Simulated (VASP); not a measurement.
# CeSn3 (Pm-3m) in VASP: notebook

CeSn3 is run at these levels: r2SCAN; tasks: single point.

Everything below comes from runs of VASP 6.6.1. Logs are shortened: lines on timing, memory, paths and dates and some standing lists are left out, and cuts for length are marked.

## Step 1: The cell of the first run

Symmetry: Pm-3m, No. 221, cubic system. The conventional cell has a = 4.711 Å, b = 4.711 Å, c = 4.711 Å, α = 90.00°, β = 90.00°, γ = 90.00°. Within 4.4 Å of Ce (site symmetry m-3m) lie 12 Sn at 3.33 Å. Within 4.4 Å of Sn (site symmetry 4/mmm) lie 4 Ce at 3.33 Å and 8 Sn at 3.33 Å.

## Step 2: Single point, r2SCAN, collinear spin, ferromagnetic start

Input file POSCAR:

```
CeSn3
1.0
    4.7110000000      0.0000000000      0.0000000000
    0.0000000000      4.7110000000      0.0000000000
    0.0000000000      0.0000000000      4.7110000000
Ce Sn
1 3
Direct
    0.0000000000      0.0000000000      0.0000000000
    0.0000000000      0.5000000000      0.5000000000
    0.5000000000      0.0000000000      0.5000000000
    0.5000000000      0.5000000000      0.0000000000
```

Input file INCAR.step1:

```
ALGO     = Normal         # electronic algorithm
EDIFF    = 1E-4           # SCF threshold, eV
ENCUT    = 520            # plane-wave cutoff, eV
GGA      = PE             # functional
ISMEAR   = 0              # smearing method
ISPIN    = 2              # spin polarisation
LASPH    = True           # aspherical terms in the spheres
LCHARG   = False          # write CHGCAR
LMAXMIX  = 6              # l up to which the mixer works
LREAL    = False          # projectors in reciprocal space
LWAVE    = True           # write WAVECAR
MAGMOM   = 1 0 0 0        # initial moments
NBANDS   = 39             # bands
NELM     = 150            # most SCF steps
PREC     = Accurate       # precision mode
SIGMA    = 0.1            # smearing width, eV
```

Input file INCAR.step2:

```
ALGO     = Normal         # electronic algorithm
EDIFF    = 1E-6           # SCF threshold, eV
ENCUT    = 520            # plane-wave cutoff, eV
ISIF     = 2              # what is computed and relaxed
ISMEAR   = 0              # smearing method
ISPIN    = 2              # spin polarisation
ISTART   = 1            
LASPH    = True           # aspherical terms in the spheres
LCHARG   = False          # write CHGCAR
LMAXMIX  = 6              # l up to which the mixer works
LMIXTAU  = True         
LORBIT   = 11             # projections on sites
LREAL    = False          # projectors in reciprocal space
LWAVE    = False          # write WAVECAR
MAGMOM   = 1 0 0 0        # initial moments
METAGGA  = R2SCAN         # meta-GGA
NBANDS   = 39             # bands
NELM     = 150            # most SCF steps
PREC     = Accurate       # precision mode
SIGMA    = 0.1            # smearing width, eV
```

Input file KPOINTS:

```
k-points
0
Gamma
  5 5 5
```

Potentials or basis: VASP PAW PBE potentials, release 64 (Ce, Sn_d).

The run is started by

```console
$ cat potpaw_PBE.64/Ce/POTCAR potpaw_PBE.64/Sn_d/POTCAR > POTCAR
$ cp INCAR.step1 INCAR
$ mpirun -np 1 vasp_std > vasp.out
$ cp INCAR.step2 INCAR
$ mpirun -np 1 vasp_std > vasp.out
```

OUTCAR:

```text
EDIFF = 1E-6
   ENCUT = 520
   ISIF = 2
   ISMEAR = 0
   ISPIN = 2
   ISTART = 1
   LASPH = True
   LORBIT = 11
   LREAL = False
   METAGGA = R2SCAN
   NELM = 150
   PREC = Accurate

 ion  position               nearest neighbor table
   1  0.000  0.000  0.000-   2 3.33   3 3.33   4 3.33   2 3.33   3 3.33   2 3.33   4 3.33   2 3.33
                             3 3.33   4 3.33   3 3.33   4 3.33
   2  0.000  0.500  0.500-   1 3.33   3 3.33   4 3.33   1 3.33   4 3.33   1 3.33   3 3.33   1 3.33
                             3 3.33   4 3.33   4 3.33   3 3.33
   3  0.500  0.000  0.500-   1 3.33   2 3.33   4 3.33   1 3.33   4 3.33   2 3.33   4 3.33   4 3.33
                             1 3.33   2 3.33   1 3.33   2 3.33
   4  0.500  0.500  0.000-   1 3.33   2 3.33   3 3.33   2 3.33   3 3.33   1 3.33   3 3.33   3 3.33
                             1 3.33   2 3.33   2 3.33   1 3.33

  LATTYP: Found a simple cubic cell.
 ALAT       =     4.7110000000

  Lattice vectors:

 A1 = (   4.7110000000,   0.0000000000,   0.0000000000)
 A2 = (   0.0000000000,   4.7110000000,   0.0000000000)
 A3 = (   0.0000000000,   0.0000000000,   4.7110000000)

Analysis of symmetry for initial positions (statically):
=====================================================================
 Subroutine PRICEL returns:
 Original cell was already a primitive cell.

 Routine SETGRP: Setting up the symmetry group for a
 simple cubic supercell.

 Subroutine GETGRP returns: Found 48 space group operations
 (whereof 48 operations were pure point group operations)
 out of a pool of 48 trial point group operations.

The static configuration has the point symmetry O_h .

Analysis of symmetry for dynamics (positions and initial velocities):
=====================================================================
 Subroutine PRICEL returns:
 Original cell was already a primitive cell.

 Routine SETGRP: Setting up the symmetry group for a
 simple cubic supercell.

 Subroutine GETGRP returns: Found 48 space group operations
 (whereof 48 operations were pure point group operations)
 out of a pool of 48 trial point group operations.

The dynamic configuration has the point symmetry O_h .

Analysis of structural, dynamic, and magnetic symmetry:
=====================================================================
 Subroutine PRICEL returns:
 Original cell was already a primitive cell.

 Routine SETGRP: Setting up the symmetry group for a
 simple cubic supercell.

 Subroutine GETGRP returns: Found 48 space group operations
 (whereof 48 operations were pure point group operations)
 out of a pool of 48 trial point group operations.

The overall configuration has the point symmetry O_h .

 Subroutine INISYM returns: Found 48 space group operations
 (whereof 48 operations are pure point group operations),
 and found     1 'primitive' translations

----------------------------------------------------------------------------------------

                                     Primitive cell

  volume of cell :     104.5537

  direct lattice vectors                    reciprocal lattice vectors
     4.711000000  0.000000000  0.000000000     0.212269157  0.000000000  0.000000000
     0.000000000  4.711000000  0.000000000     0.000000000  0.212269157  0.000000000
     0.000000000  0.000000000  4.711000000     0.000000000  0.000000000  0.212269157

  length of vectors
     4.711000000  4.711000000  4.711000000     0.212269157  0.212269157  0.212269157

  position of ions in fractional coordinates (direct lattice)
     0.000000000  0.000000000  0.000000000
     0.000000000  0.500000000  0.500000000
     0.500000000  0.000000000  0.500000000
     0.500000000  0.500000000  0.000000000

  ion indices of the primitive-cell ions
   primitive index   ion index
                 1           1
                 2           2
                 3           3
                 4           4

----------------------------------------------------------------------------------------

 KPOINTS: k-points

Automatic generation of k-mesh.
[... 26 lines left out ...]
  0.200000  0.200000  0.000000     12.000000
  0.400000  0.200000  0.000000     24.000000
  0.400000  0.400000  0.000000     12.000000
  0.200000  0.200000  0.200000      8.000000
  0.400000  0.200000  0.200000     24.000000
  0.400000  0.400000  0.200000     24.000000
  0.400000  0.400000  0.400000      8.000000
   k-points           NKPTS =     10   k-points in BZ     NKDIM =     10   number of bands    NBANDS=     39
   number of dos      NEDOS =    301   number of ions     NIONS =      4
   total plane-waves  NPLWV =  46656
   dimension x,y,z NGX =    36 NGY =   36 NGZ =   36
   dimension x,y,z NGXF=    72 NGYF=   72 NGZF=   72
   ions per type =               1   3
   NGX,Y,Z   is equivalent  to a cutoff of  12.70, 12.70, 12.70 a.u.
   NGXF,Y,Z  is equivalent  to a cutoff of  25.41, 25.41, 25.41 a.u.
 SYSTEM =  unknown system
   PREC   = accura    normal or accurate (medium, high low for compatibility)
   ISTART =      1    job   : 0-new  1-cont  2-samecut
   ICHARG =      0    charge: 1-file 2-atom 10-const
   ISPIN  =      2    spin polarized calculation?
   LNONCOLLINEAR =      F non collinear calculations
   LSORBIT =      F    spin-orbit coupling
   LASPH  =      T    aspherical Exc in radial PAW
   ENCUT  =  520.0 eV  38.22 Ry    6.18 a.u.   8.76  8.76  8.76*2*pi/ulx,y,z
   NELM   =    150;   NELMIN=  2; NELMDL=  0     # of ELM steps
   EDIFF  = 0.1E-05   stopping-criterion for ELM
   LREAL  =      F    real-space projection
   EDIFFG = 0.1E-04   stopping-criterion for IOM
   NSW    =      0    number of steps for IOM
   IBRION =     -1    ionic relax: 0-MD 1-quasi-New 2-CG
   NFREE  =      0    steps in history (QN), initial steepest desc. (CG)
   ISIF   =      2    stress and relaxation
   ISYM   =      2    0-nonsym 1-usesym 2-fastsym
   POTIM  = 0.5000    time-step for ionic-motion
   TEBEG  =    0.0;   TEEND  =   0.0 temperature during run
   PSTRESS=    0.0 pullay stress
   NELECT =      54.0000    total number of electrons
   NUPDOWN=      -1.0000    fix difference up-down
   EMIN   =  10.00;   EMAX   =-10.00  energy-range for DOS
   EFERMI =   0.00;   METHOD = LEGACY
   ISMEAR =     0;   SIGMA  =   0.10  broadening in eV -4-tet -1-fermi 0-gaus
   EFERMI_NEDOS =   21; number of points for ismear=-14 and -15
   IALGO  =     38    algorithm
   IMIX   =      4    mixing-type and parameters
     AMIX     =   0.40;   BMIX     =  1.00
     AMIX_MAG =   1.60;   BMIX_MAG =  1.00
  volume/ion in A,a.u.               =      26.14       176.39
  Fermi-wavevector in a.u.,A,eV,Ry     =   1.313489  2.482134 23.473483  1.725252
  Thomas-Fermi vector in A             =   2.443808
   LORBIT       =     11    0 simple, 1 ext, 2 COOP (PROOUT), +10 PAW based schemes
   METAGGA = R2SCAN    functional components
   LHFCALC =     F    Hartree Fock is set to
   AEXX    =    0.0000 exact exchange contribution
   IVDW    =     0    specifies the selected vdW correction
   LEPSILON=     F    determine dielectric tensor
   LRPA    =     F    only Hartree local field effects (RPA)
 spin polarized calculation
 Gauss-broadening in eV      SIGMA  =   0.10
  energy-cutoff  :      520.00
  volume of cell :      104.55
 maximum number of plane-waves:      2836
 NGX is ok and might be reduce to    36
   NGX = 17   NGY = 17   NGZ = 17

 number of electron      53.9999965 magnetization      -0.0000490

 number of electron      53.9999965 magnetization       0.0002732

 Free energy of the ion-electron system (eV)
  ---------------------------------------------------
  ext. energy  EPLUGINS =         0.00000000
  ---------------------------------------------------
  free energy    TOTEN  =      -107.15152332 eV

  energy without entropy =     -107.13540231  energy(sigma->0) =     -107.14346282

 E-fermi :   8.9447     XC(G=0): -11.6339

 val. band max:        8.8221223615   @ k =   0.0000   0.0000   0.0000
 cond. band min:       8.9933889588   @ k =   0.4000   0.4000   0.0000
 fundamental gap:      0.1712665973
 Fermi energy:         8.9447084476

 spin component 1

 k-point     1 :       0.0000    0.0000    0.0000
  band No.  band energies     occupation
      1     -27.1761      1.00000
      2     -13.2480      1.00000
      3     -13.2474      1.00000
      4     -13.2474      1.00000
      5     -13.2474      1.00000
      6     -13.0997      1.00000
[... 409 lines left out ...]
     38      12.5031      0.00000
     39      13.3963      0.00000
 Fermi energy:         8.9447084476

 spin component 2

 k-point     1 :       0.0000    0.0000    0.0000
  band No.  band energies     occupation
      1     -27.1759      1.00000
      2     -13.2480      1.00000
      3     -13.2474      1.00000
      4     -13.2474      1.00000
      5     -13.2474      1.00000
      6     -13.0997      1.00000
[... 409 lines left out ...]
     38      12.5032      0.00000
     39      13.3964      0.00000

------------------------ aborting loop because EDIFF is reached ----------------------------------------

  FORCE on cell =-STRESS in cart. coord.  units (eV):
  Direction    XX          YY          ZZ          XY          YZ          ZX
  --------------------------------------------------------------------------------------
  -------------------------------------------------------------------------------------
  Total       -0.3449214     -0.3449214     -0.3449214     -0.0000000      0.0000000     -0.0000000
  in kB       -5.2855656     -5.2855656     -5.2855656     -0.0000000      0.0000000     -0.0000000
  external PRESSURE =      -5.2855656 kB  Pullay stress =       0.0000000 kB

 VOLUME and BASIS-vectors are now :
 -----------------------------------------------------------------------------
  energy-cutoff  :      520.00
  volume of cell :      104.55
      direct lattice vectors                 reciprocal lattice vectors
     4.711000000  0.000000000  0.000000000     0.212269157  0.000000000  0.000000000
     0.000000000  4.711000000  0.000000000     0.000000000  0.212269157  0.000000000
     0.000000000  0.000000000  4.711000000     0.000000000  0.000000000  0.212269157

 POSITION                                       TOTAL-FORCE (eV/Angst)
 -----------------------------------------------------------------------------------
      0.00000      0.00000      0.00000         0.000000      0.000000      0.000000
      0.00000      2.35550      2.35550         0.000000      0.000000      0.000000
      2.35550      0.00000      2.35550         0.000000      0.000000      0.000000
      2.35550      2.35550      0.00000         0.000000      0.000000      0.000000
 -----------------------------------------------------------------------------------
    total drift:                                0.000000      0.000000      0.000000

  FREE ENERGIE OF THE ION-ELECTRON SYSTEM (eV)
  ---------------------------------------------------
  free  energy   TOTEN  =      -107.1515233235 eV

  energy  without entropy=     -107.1354023149  energy(sigma->0) =     -107.14346282

 total charge

# of ion       s       p       d       f       tot
--------------------------------------------------
    1        2.083   5.718   0.843   1.056   9.699
    2        1.189   1.138   9.970   0.000  12.297
    3        1.189   1.138   9.970   0.000  12.297
    4        1.189   1.138   9.970   0.000  12.297
--------------------------------------------------
tot          5.650   9.132  30.752   1.056  46.590

 magnetization (x)

# of ion       s       p       d       f       tot
--------------------------------------------------
    1        0.000  -0.000   0.000   0.001   0.001
    2       -0.000  -0.000  -0.000   0.000  -0.000
    3       -0.000  -0.000  -0.000   0.000  -0.000
    4       -0.000  -0.000  -0.000   0.000  -0.000
--------------------------------------------------
tot          0.000  -0.000  -0.000   0.001   0.001
```

Wall time 4.6 min (1 thread of Intel Xeon Platinum 8488C (Sapphire Rapids), shared host); peak memory 0.29 GiB.

What came out:

```yaml
Free_energy: -107.1515 eV
Pressure: -0.5 GPa
Band_gap_on_the_k_mesh: zero (filled and empty bands overlap)
Net_moment: 0.00 μB per cell
Valence_electrons_inside_the_program's_atomic_spheres: Ce 9.70; Sn 12.30
```

Caveat: the magnetic or orbital state may not be the lowest; the moments typed at the start vanished in this run; the PAW data sets were made with another functional, which shifts forces and pressure a little; spin-orbit coupling is left out, which moves the levels of the heavy elements; semilocal functionals describe open f shells poorly, which spoils levels, moments and volumes.

(Part 1 of 2 ends here.)

The gap in the log of VASP goes by the Fermi energy; the results here count the filled bands.